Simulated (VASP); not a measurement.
# Sr2NiWO6: the band gap up a ladder of functionals, part 2 of 6

Wanted: bands and gap of Sr2NiWO6 from one functional after another. The start is a cell from a database of measured crystal structures.

VASP 6.6.1, plane waves and PAW; the level of theory is named at each step.

Still holding for the runs below: The cell holds one magnetic atom, so no antiferromagnetic order fits into it. Experiment finds antiferromagnetic order in this phase (below 56 K, arxiv:2303.14370), so this ferromagnetic run describes another state. Spin-orbit coupling is off here; with elements this heavy it splits and shifts levels by tenths of an eV or more.

So far: Starting point; Bands with LDA, k 4×4×4.

## 2. Bands with LDA, k 4×4×4 (continued)

Level of this step: LDA, spin-polarised from a ferromagnetic start (one magnetic atom a cell); plane waves and PAW (Sr_sv, Ni, W, O) (VASP).

Spin up. The electronic bands at the labelled points (eV, zero at the valence-band top; v1 is the highest filled band, c1 the lowest empty one):

```csv
point,v4,v3,v2,v1,c1,c2,c3,c4
Γ,-1.46,-1.45,-1.45,-1.18,1.90,1.90,2.04,3.94
0.45 of the way,-1.43,-1.28,-1.22,-0.50,1.81,2.11,2.21,4.69
X,-1.44,-1.23,-1.04,-0.78,1.72,2.53,2.54,5.21
0.45 of the way,-1.26,-1.12,-1.04,-0.73,1.77,2.42,2.54,5.36
Y,-1.32,-1.06,-1.04,-0.56,2.01,2.10,2.54,5.63
0.45 of the way,-1.21,-1.05,-0.98,-0.58,1.97,2.17,2.52,5.55
S,-1.13,-1.09,-0.87,-0.66,1.89,2.34,2.42,5.50
0.45 of the way,-1.40,-1.35,-0.90,-0.18,1.95,2.04,2.07,5.18
Γ,-1.46,-1.45,-1.45,-1.18,1.90,1.90,2.04,3.94
0.45 of the way,-1.46,-1.31,-1.31,-0.35,1.94,2.11,2.11,4.61
Z,-1.46,-1.03,-1.03,-0.95,1.82,2.56,2.56,5.05
0.45 of the way,-1.20,-1.05,-1.04,-0.93,1.84,2.51,2.52,5.16
S1,-1.13,-1.09,-0.87,-0.66,1.89,2.34,2.42,5.50
0.55 of the way,-1.31,-1.24,-0.33,-0.23,1.93,2.06,2.16,5.89
N,-1.42,-1.36,-0.10,0.00,1.83,1.93,2.09,5.86
0.45 of the way,-1.39,-1.21,-0.46,-0.20,1.94,1.99,2.30,6.03
P,-1.33,-1.33,-0.79,-0.55,2.04,2.04,2.57,5.81
0.45 of the way,-1.25,-1.13,-0.78,-0.59,1.81,2.35,2.45,5.63
Y1,-1.32,-1.06,-1.04,-0.56,2.01,2.10,2.54,5.63
0.45 of the way,-1.12,-1.11,-1.04,-0.79,1.89,2.34,2.55,5.33
Z,-1.46,-1.03,-1.03,-0.95,1.82,2.56,2.56,5.05
jump to X,-1.44,-1.23,-1.04,-0.78,1.72,2.53,2.54,5.21
0.45 of the way,-1.37,-1.10,-0.91,-0.77,1.78,2.40,2.55,5.42
P,-1.33,-1.33,-0.79,-0.55,2.04,2.04,2.57,5.81
```

Of the projections kept (Sr, Ni, W, O), the largest for each band there; the rest of the weight can lie on other orbitals:

```csv
point,v4,v3,v2,v1,c1,c2,c3,c4
Γ,Ni 0.76,O 0.89,O 0.89,Ni 0.61,W 0.65,W 0.65,W 0.65,Sr 0.92
X,Ni 0.77,Ni 0.75,Ni 0.68,Ni 0.63,W 0.74,W 0.66,W 0.67,W 0.47
Y,Ni 0.64,Ni 0.67,Ni 0.69,Ni 0.59,W 0.72,W 0.70,W 0.67,W 0.44
S,Ni 0.68,Ni 0.68,Ni 0.67,Ni 0.57,W 0.73,W 0.69,W 0.68,W 0.45
Γ,Ni 0.76,O 0.89,O 0.89,Ni 0.61,W 0.65,W 0.65,W 0.65,Sr 0.92
Z,Ni 0.76,Ni 0.68,Ni 0.68,Ni 0.66,W 0.73,W 0.67,W 0.67,W 0.48
```

Spin down. The electronic bands at the labelled points (eV, zero at the valence-band top; v1 is the highest filled band, c1 the lowest empty one):

```csv
point,v4,v3,v2,v1,c1,c2,c3,c4
Γ,-1.57,-1.15,-1.05,-1.05,0.36,0.55,2.05,2.05
0.45 of the way,-1.47,-1.12,-0.53,-0.51,0.49,1.09,1.96,2.18
X,-1.49,-1.12,-0.28,-0.21,0.50,0.82,1.85,2.58
0.45 of the way,-1.58,-0.90,-0.31,-0.21,0.65,0.88,1.87,2.48
Y,-1.98,-0.51,-0.50,-0.21,0.70,1.03,2.07,2.19
0.45 of the way,-1.82,-0.64,-0.38,-0.22,0.75,1.01,2.07,2.21
S,-1.71,-0.72,-0.29,-0.26,0.88,0.89,2.01,2.38
0.45 of the way,-1.73,-0.62,-0.57,-0.55,0.81,1.33,2.03,2.11
Γ,-1.57,-1.15,-1.05,-1.05,0.36,0.55,2.05,2.05
0.45 of the way,-1.67,-1.13,-0.52,-0.52,0.36,1.22,2.12,2.18
Z,-1.59,-1.10,-0.20,-0.20,0.36,0.83,2.00,2.60
0.45 of the way,-1.61,-0.98,-0.22,-0.21,0.49,0.84,2.00,2.55
S1,-1.71,-0.72,-0.29,-0.26,0.88,0.89,2.01,2.38
0.55 of the way,-1.87,-0.56,-0.44,-0.38,1.25,1.28,1.99,2.11
N,-1.87,-0.56,-0.49,-0.45,1.42,1.52,1.86,1.97
0.45 of the way,-1.97,-0.51,-0.49,-0.36,1.13,1.32,1.99,2.04
P,-2.00,-0.49,-0.49,-0.28,0.78,1.02,2.09,2.09
0.45 of the way,-1.68,-0.74,-0.31,-0.28,0.85,0.99,1.88,2.39
Y1,-1.98,-0.51,-0.50,-0.21,0.70,1.03,2.07,2.19
0.45 of the way,-1.68,-0.80,-0.29,-0.21,0.61,0.90,2.03,2.38
Z,-1.59,-1.10,-0.20,-0.20,0.36,0.83,2.00,2.60
jump to X,-1.49,-1.12,-0.28,-0.21,0.50,0.82,1.85,2.58
0.45 of the way,-1.57,-0.90,-0.28,-0.26,0.69,0.86,1.88,2.44
P,-2.00,-0.49,-0.49,-0.28,0.78,1.02,2.09,2.09
```

Of the projections kept (Sr, Ni, W, O), the largest for each band there; the rest of the weight can lie on other orbitals:

```csv
point,v4,v3,v2,v1,c1,c2,c3,c4
Γ,O 0.69,Ni 0.87,Ni 0.68,Ni 0.68,Ni 0.81,Ni 0.81,W 0.60,W 0.60
X,O 0.94,Ni 0.85,Ni 0.81,Ni 0.79,Ni 0.81,Ni 0.80,W 0.68,W 0.66
Y,O 0.90,Ni 0.81,Ni 0.82,Ni 0.80,Ni 0.80,Ni 0.74,W 0.71,W 0.67
S,O 0.96,Ni 0.86,Ni 0.80,Ni 0.80,Ni 0.79,Ni 0.72,W 0.67,W 0.68
Γ,O 0.69,Ni 0.87,Ni 0.68,Ni 0.68,Ni 0.81,Ni 0.81,W 0.60,W 0.60
Z,O 0.95,Ni 0.88,Ni 0.79,Ni 0.79,Ni 0.80,Ni 0.81,W 0.64,W 0.67
```

Spin moment in the PAW sphere by atom:

```csv
atom,spin moment in the PAW sphere (μB)
Sr1,0.00
Sr2,0.00
Ni3,1.54
W4,0.07
O5,0.07
O6,0.07
O7,0.07
O8,0.07
O9,0.06
O10,0.06
```

Force by atom:

```csv
atom,x (eV/Å),y (eV/Å),z (eV/Å),size
Sr1,0.000,0.000,0.000,0.000
Sr2,0.000,0.000,0.000,0.000
Ni3,0.000,0.000,0.000,0.000
W4,0.000,0.000,0.000,0.000
O5,-0.175,-0.293,0.000,0.341
O6,0.293,-0.175,0.000,0.341
O7,0.175,0.293,0.000,0.341
O8,-0.293,0.175,0.000,0.341
O9,0.000,0.000,0.154,0.154
O10,0.000,0.000,-0.154,0.154
```

The gap is 0.36 eV, between states of opposite spin.

## 3. Bands with PBEsol, k 4×4×4

This step: PBEsol, spin-polarised from a ferromagnetic start (one magnetic atom a cell); plane waves and PAW (Sr_sv, Ni, W, O) (VASP 6.6.1).

PBEsol restores the gradient expansion of exchange and is tuned for the cells of solids.

File INCAR:

```
SYSTEM = Sr2NiWO6
PREC = Accurate
ENCUT = 520
EDIFF = 1E-06
NELM = 100
ISMEAR = 0
SIGMA = 0.02
LREAL = .FALSE.
ALGO = Normal
GGA = PS
NBANDS = 66
ISPIN = 2
MAGMOM = 0 0 1 0 0 0 0 0 0 0
LASPH = .TRUE.
LMAXMIX = 4
LORBIT = 11
LWAVE = .FALSE.
LCHARG = .FALSE.
KPAR = 8
```

File POSCAR:

```
Sr2NiWO6
1.0
   -2.7785500000      2.7785500000      3.9565500000
    2.7785500000     -2.7785500000      3.9565500000
    2.7785500000      2.7785500000     -3.9565500000
Sr Ni W O
2 1 1 6
Direct
    0.7500000000      0.2500000000      0.5000000000
    0.2500000000      0.7500000000      0.5000000000
    0.0000000000      0.0000000000      0.0000000000
    0.5000000000      0.5000000000      0.0000000000
    0.2270000000      0.2890000000      0.5160000000
    0.2890000000      0.7730000000      0.0620000000
    0.7730000000      0.7110000000      0.4840000000
    0.7110000000      0.2270000000      0.9380000000
    0.2550000000      0.2550000000      0.0000000000
    0.7450000000      0.7450000000      0.0000000000
```

File KPOINTS:

```
Automatic mesh
0
Gamma
4 4 4
0 0 0
```

File KPOINTS_OPT:

```
Line mode
12
Line-mode
Reciprocal
  0.00000000   0.00000000   0.00000000 GAMMA
  0.00000000   0.00000000   0.50000000 X

  0.00000000   0.00000000   0.50000000 X
 -0.24658867   0.24658867   0.50000000 Y

 -0.24658867   0.24658867   0.50000000 Y
 -0.37329434   0.37329434   0.37329434 S

 -0.37329434   0.37329434   0.37329434 S
  0.00000000   0.00000000   0.00000000 GAMMA

  0.00000000   0.00000000   0.00000000 GAMMA
  0.50000000   0.50000000  -0.50000000 Z

  0.50000000   0.50000000  -0.50000000 Z
  0.37329434   0.62670566  -0.37329434 S1

  0.37329434   0.62670566  -0.37329434 S1
  0.00000000   0.50000000   0.00000000 N

  0.00000000   0.50000000   0.00000000 N
  0.25000000   0.25000000   0.25000000 P

  0.25000000   0.25000000   0.25000000 P
  0.50000000   0.50000000  -0.24658867 Y1

  0.50000000   0.50000000  -0.24658867 Y1
  0.50000000   0.50000000  -0.50000000 Z

  0.00000000   0.00000000   0.50000000 X
  0.25000000   0.25000000   0.25000000 P
```

PAW data sets: Sr_sv, Ni, W and O (PBE family, release 64).

Command:

```console
> mpirun -np 8 vasp_std
```

The log of the run:

```text
[banner, memory and clock lines left out]
running    8 mpi-ranks, on    1 nodes
 distrk:  each k-point on    1 cores,    8 groups
 distr:  one band on    1 cores,    1 groups

 POSCAR found type information on POSCAR SrNiW O
 POSCAR found :  4 types and      10 ions
 [... a notice as in an earlier step ...]

 [... a notice as in an earlier step ...]

 LDA part: xc-table for (Slater+PW92), standard interpolation
 POSCAR, INCAR and KPOINTS ok, starting setup
 FFT: planning ... GRIDC
 FFT: planning ... GRID_SOFT
 FFT: planning ... GRID
 WAVECAR not read
 entering main loop
       N       E                     dE             d eps       ncg     rms          rms(c)
DAV:   1     0.598318893177E+03    0.59832E+03   -0.32766E+04  3696   0.111E+03
DAV:   2    -0.262830605258E+02   -0.62460E+03   -0.57054E+03  3954   0.321E+02
DAV:   3    -0.893897041068E+02   -0.63107E+02   -0.60180E+02  4468   0.105E+02
DAV:   4    -0.927100385992E+02   -0.33203E+01   -0.32852E+01  5494   0.188E+01
DAV:   5    -0.927703862472E+02   -0.60348E-01   -0.60292E-01  4944   0.255E+00    0.627E+01
DAV:   6    -0.814278377739E+02    0.11343E+02   -0.61800E+01  5142   0.488E+01    0.389E+01
DAV:   7    -0.804501673471E+02    0.97767E+00   -0.22473E+01  4720   0.775E+01    0.321E+01
DAV:   8    -0.797780370890E+02    0.67213E+00   -0.11059E+02  5248   0.315E+01    0.223E+01
DAV:   9    -0.785484456313E+02    0.12296E+01   -0.22736E+00  5154   0.185E+01    0.782E+00
DAV:  10    -0.784433364909E+02    0.10511E+00   -0.29280E-01  5260   0.360E+00    0.411E+00
DAV:  11    -0.784643888760E+02   -0.21052E-01   -0.96654E-02  5380   0.274E+00    0.204E+00
DAV:  12    -0.784486053235E+02    0.15784E-01   -0.39345E-02  5450   0.131E+00    0.998E-01
DAV:  13    -0.784437678646E+02    0.48375E-02   -0.79182E-03  5202   0.874E-01    0.552E-01
DAV:  14    -0.784423937287E+02    0.13741E-02   -0.33471E-03  5422   0.483E-01    0.208E-01
DAV:  15    -0.784422975809E+02    0.96148E-04   -0.11023E-03  5630   0.200E-01    0.875E-02
DAV:  16    -0.784423094336E+02   -0.11853E-04   -0.93741E-05  4540   0.465E-02    0.680E-02
DAV:  17    -0.784423104478E+02   -0.10142E-05   -0.10195E-05  4964   0.200E-02    0.354E-02
DAV:  18    -0.784423107807E+02   -0.33289E-06   -0.13907E-05  4792   0.310E-02    0.211E-02
DAV:  19    -0.784423114172E+02   -0.63646E-06   -0.10946E-06  2618   0.733E-03
   1 F= -.78442311E+02 E0= -.78442311E+02  d E =-.120731E-28  mag=     1.9992
 Start KPOINTS_OPT (optional k-point list driver)
k-point batch [1-14\132]
       N       E                     dE             ncg
DAV:   1     0.385592012739E+04   -0.11909E+05     3696
DAV:   2    -0.431591022537E+04   -0.81718E+04     3936
DAV:   3    -0.519322009545E+04   -0.87731E+03     4676
DAV:   4    -0.522912336280E+04   -0.35903E+02     5128
DAV:   5    -0.522990498107E+04   -0.78162E+00     4968
DAV:   6    -0.522991666982E+04   -0.11689E-01     4966
DAV:   7    -0.522991691392E+04   -0.24410E-03     5056
DAV:   8    -0.522991691634E+04   -0.24206E-05     3942
DAV:   9    -0.522991691642E+04   -0.76026E-07     2968
[...]
k-point batch [127-132\132]
       N       E                     dE             ncg
DAV:   1     0.165697131973E+05   -0.99186E+04     1584
DAV:   2     0.130169164621E+05   -0.35528E+04     1704
DAV:   3     0.126378672921E+05   -0.37905E+03     2028
DAV:   4     0.126223008280E+05   -0.15566E+02     2206
DAV:   5     0.126219713539E+05   -0.32947E+00     2168
DAV:   6     0.126219671882E+05   -0.41657E-02     2158
DAV:   7     0.126219671268E+05   -0.61417E-04     2160
DAV:   8     0.126219671260E+05   -0.81556E-06     1688
```

It took 2.6 min on 8 MPI ranks of Intel Xeon 6975P-C (Granite Rapids), shared host; peak memory 3.9 GiB; 19 min of CPU time.

Parts of OUTCAR (step 3):

```text
The static configuration has the point symmetry C_4h.

 Found     14 irreducible k-points:

   NELECT =      72.0000    total number of electrons

 E-fermi :   4.4936

 spin component 1
 k-point     1 :       0.0000    0.0000    0.0000
  band No.  band energies     occupation
    ...
     33       2.5052      1.00000
     34       2.8103      1.00000
     35       3.0319      1.00000
     36       3.0319      1.00000
     37       3.1524      1.00000
     38       6.3924      0.00000
     39       6.3924      0.00000
     40       6.5343      0.00000
     41       8.4965      0.00000
     42       8.7161      0.00000
    ...

 k-point     2 :       0.2500    0.0000    0.0000
  band No.  band energies     occupation
    ...
     33       2.7928      1.00000
     34       2.8778      1.00000
     35       2.8991      1.00000
     36       3.7145      1.00000
     37       3.8340      1.00000
     38       6.3876      0.00000
     39       6.4460      0.00000
     40       6.5675      0.00000
     41       9.1925      0.00000
     42       9.5027      0.00000
    ...

 k-point     3 :       0.5000    0.0000    0.0000
  band No.  band energies     occupation
    ...
     33       2.8971      1.00000
     34       3.0083      1.00000
     35       3.0704      1.00000
     36       4.2430      1.00000
     37       4.3405      1.00000
     38       6.3335      0.00000
     39       6.4362      0.00000
     40       6.5924      0.00000
     41      10.3894      0.00000
     42      10.4029      0.00000
    ...

 k-point     4 :       0.2500    0.2500    0.0000
  band No.  band energies     occupation
    ...
     33       2.9782      1.00000
     34       3.0896      1.00000
     35       3.1372      1.00000
     36       3.4788      1.00000
     37       4.3091      1.00000
     38       6.4176      0.00000
     39       6.5717      0.00000
     40       6.7035      0.00000
     41       9.9883      0.00000
     42      10.4412      0.00000
    ...

  Total       -1.0912295     -1.0912295     -1.8748714     -0.0000010      0.0000000      0.0000000
  in kB      -14.3091428    -14.3091428    -24.5849302     -0.0000129      0.0000000      0.0000000
  external PRESSURE =     -17.7344053 kB  Pullay stress =       0.0000000 kB

 POSITION                                       TOTAL-FORCE (eV/Angst)
 -----------------------------------------------------------------------------------
     -0.00000      2.77855      1.97828         0.000000     -0.000000     -0.000000
      2.77855     -0.00000      1.97828         0.000000     -0.000000      0.000000
      0.00000      0.00000      0.00000         0.000000     -0.000000      0.000000
      0.00000      0.00000      3.95655         0.000000     -0.000000     -0.000000
      1.60600      1.26146      0.00000        -0.154836     -0.265964      0.000000
      1.51709     -1.17255      3.95655         0.265964     -0.154836     -0.000000
      1.17255      1.51709      3.95655         0.154836      0.265964      0.000000
      1.26146      3.95110     -0.00000        -0.265964      0.154836      0.000000
      0.00000      0.00000      2.01784         0.000000      0.000000      0.200860
      0.00000      0.00000      5.89526         0.000000      0.000000     -0.200860
 -----------------------------------------------------------------------------------
    total drift:                               -0.000000      0.000000     -0.000000

  FREE ENERGIE OF THE ION-ELECTRON SYSTEM (eV)
  ---------------------------------------------------
  free  energy   TOTEN  =       -78.4423114172 eV

  energy  without entropy=      -78.4423114172  energy(sigma->0) =      -78.44231142

 total charge
# of ion       s       p       d       tot
------------------------------------------
    1        1.996   5.758   0.204   7.957
    2        1.996   5.758   0.204   7.957
    3        0.346   0.470   8.186   9.002
    4        0.718   1.140   4.172   6.030
    5        1.557   3.463   0.000   5.020
    6        1.557   3.463   0.000   5.020
    7        1.557   3.463   0.000   5.020
    8        1.557   3.463   0.000   5.020
    9        1.555   3.457   0.000   5.012
   10        1.555   3.457   0.000   5.012
--------------------------------------------------
tot         14.396  33.890  12.766  61.052

 magnetization (x)
# of ion       s       p       d       tot
------------------------------------------
    1       -0.000  -0.000  -0.002  -0.003
    2       -0.000  -0.000  -0.002  -0.003
    3        0.003   0.002   1.565   1.570
    4        0.015   0.033   0.025   0.073
    5        0.007   0.055   0.000   0.062
    6        0.007   0.055   0.000   0.062
    7        0.007   0.055   0.000   0.062
    8        0.007   0.055   0.000   0.062
    9        0.008   0.052   0.000   0.059
   10        0.008   0.052   0.000   0.059
--------------------------------------------------
tot          0.062   0.357   1.586   2.005

[... 8 parts as in an earlier step ...]

[... 9 further parts left out ...]
```

The PAW data sets were made with PBE, which is usual practice but a small mismatch for other functionals.

This step gave:

```yaml
scf_cycles: 19
free_energy_toten: -78.4423 eV
fermi_energy: 4.494 eV
pressure: -1.773 GPa
moment_of_the_cell_from_the_last_line_of_the_log: 1.999 μB
least_gap_on_mesh_and_path: 0.7195 eV
least_direct_gap_on_mesh_and_path: 0.87 eV
valence_top_at_k: 0.5, 0, 0
conduction_bottom_at_k: 0.5, 0.5, -0.5
```

Spin up. Electronic bands along the path, in eV, zero at the valence-band top; v1 is the highest filled band, c1 the lowest empty one:

```csv
point,v4,v3,v2,v1,c1,c2,c3,c4
Γ,-1.53,-1.31,-1.31,-1.19,2.05,2.05,2.19,4.16
0.45 of the way,-1.39,-1.17,-1.16,-0.52,1.97,2.27,2.37,4.91
X,-1.40,-1.26,-0.94,-0.74,1.88,2.68,2.70,5.31
0.45 of the way,-1.27,-1.12,-0.95,-0.72,1.93,2.57,2.70,5.47
Y,-1.22,-1.07,-0.95,-0.57,2.18,2.26,2.70,5.74
0.45 of the way,-1.11,-1.01,-0.96,-0.60,2.13,2.33,2.68,5.66
S,-1.03,-0.99,-0.92,-0.67,2.05,2.50,2.58,5.61
0.45 of the way,-1.29,-1.25,-0.94,-0.18,2.11,2.20,2.23,5.39
Γ,-1.53,-1.31,-1.31,-1.19,2.05,2.05,2.19,4.16
0.45 of the way,-1.53,-1.21,-1.21,-0.36,2.09,2.26,2.26,4.83
Z,-1.53,-0.99,-0.94,-0.94,1.97,2.72,2.72,5.15
0.45 of the way,-1.23,-0.97,-0.96,-0.95,1.99,2.66,2.68,5.25
S1,-1.03,-0.99,-0.92,-0.67,2.05,2.50,2.58,5.61
0.55 of the way,-1.22,-1.14,-0.35,-0.23,2.09,2.22,2.32,6.07
N,-1.33,-1.27,-0.10,0.00,1.99,2.10,2.25,6.05
0.45 of the way,-1.30,-1.11,-0.47,-0.20,2.10,2.15,2.46,6.17
P,-1.23,-1.23,-0.75,-0.57,2.20,2.20,2.73,5.92
0.45 of the way,-1.21,-1.03,-0.78,-0.60,1.97,2.51,2.61,5.74
Y1,-1.22,-1.07,-0.95,-0.57,2.18,2.26,2.70,5.74
0.45 of the way,-1.14,-1.02,-0.94,-0.82,2.05,2.50,2.71,5.43
Z,-1.53,-0.99,-0.94,-0.94,1.97,2.72,2.72,5.15
jump to X,-1.40,-1.26,-0.94,-0.74,1.88,2.68,2.70,5.31
0.45 of the way,-1.39,-1.00,-0.92,-0.74,1.94,2.56,2.70,5.52
P,-1.23,-1.23,-0.75,-0.57,2.20,2.20,2.73,5.92
```

Of the projections kept (Sr, Ni, W, O), the largest for each band there; the rest of the weight can lie on other orbitals:

```csv
point,v4,v3,v2,v1,c1,c2,c3,c4
Γ,Ni 0.75,O 0.90,O 0.90,Ni 0.52,W 0.65,W 0.65,W 0.65,Sr 0.93
X,O 0.97,Ni 0.75,Ni 0.67,Ni 0.61,W 0.74,W 0.66,W 0.67,W 0.48
Y,Ni 0.62,Ni 0.61,Ni 0.68,Ni 0.56,W 0.72,W 0.70,W 0.67,W 0.44
S,Ni 0.67,Ni 0.66,Ni 0.65,Ni 0.53,W 0.73,W 0.69,W 0.68,W 0.45
Γ,Ni 0.75,O 0.90,O 0.90,Ni 0.52,W 0.65,W 0.65,W 0.65,Sr 0.93
Z,Ni 0.75,Ni 0.60,Ni 0.67,Ni 0.67,W 0.73,W 0.67,W 0.67,W 0.48
```

(Part 2 of 6 ends here.)

[Lines on the potential files, build, host, timing and source positions are cut from VASP's logs without a mark.]

[Logs are printed without paths, hosts, clocks, repeated set-up lines and the standing remarks that a program may print on its own settings, such as how far it seeks lower states.]

[Hosts, paths, dates, database ids (printed as entryN), source tags and the programs' standing remarks are cut or masked in the printed files.]

[A measured line is paired with the nearest computed mode of its activity, which favours agreement.]

[In band tables of VASP the shares of atoms and orbitals are scaled to a sum of 1 inside the atoms' spheres.]
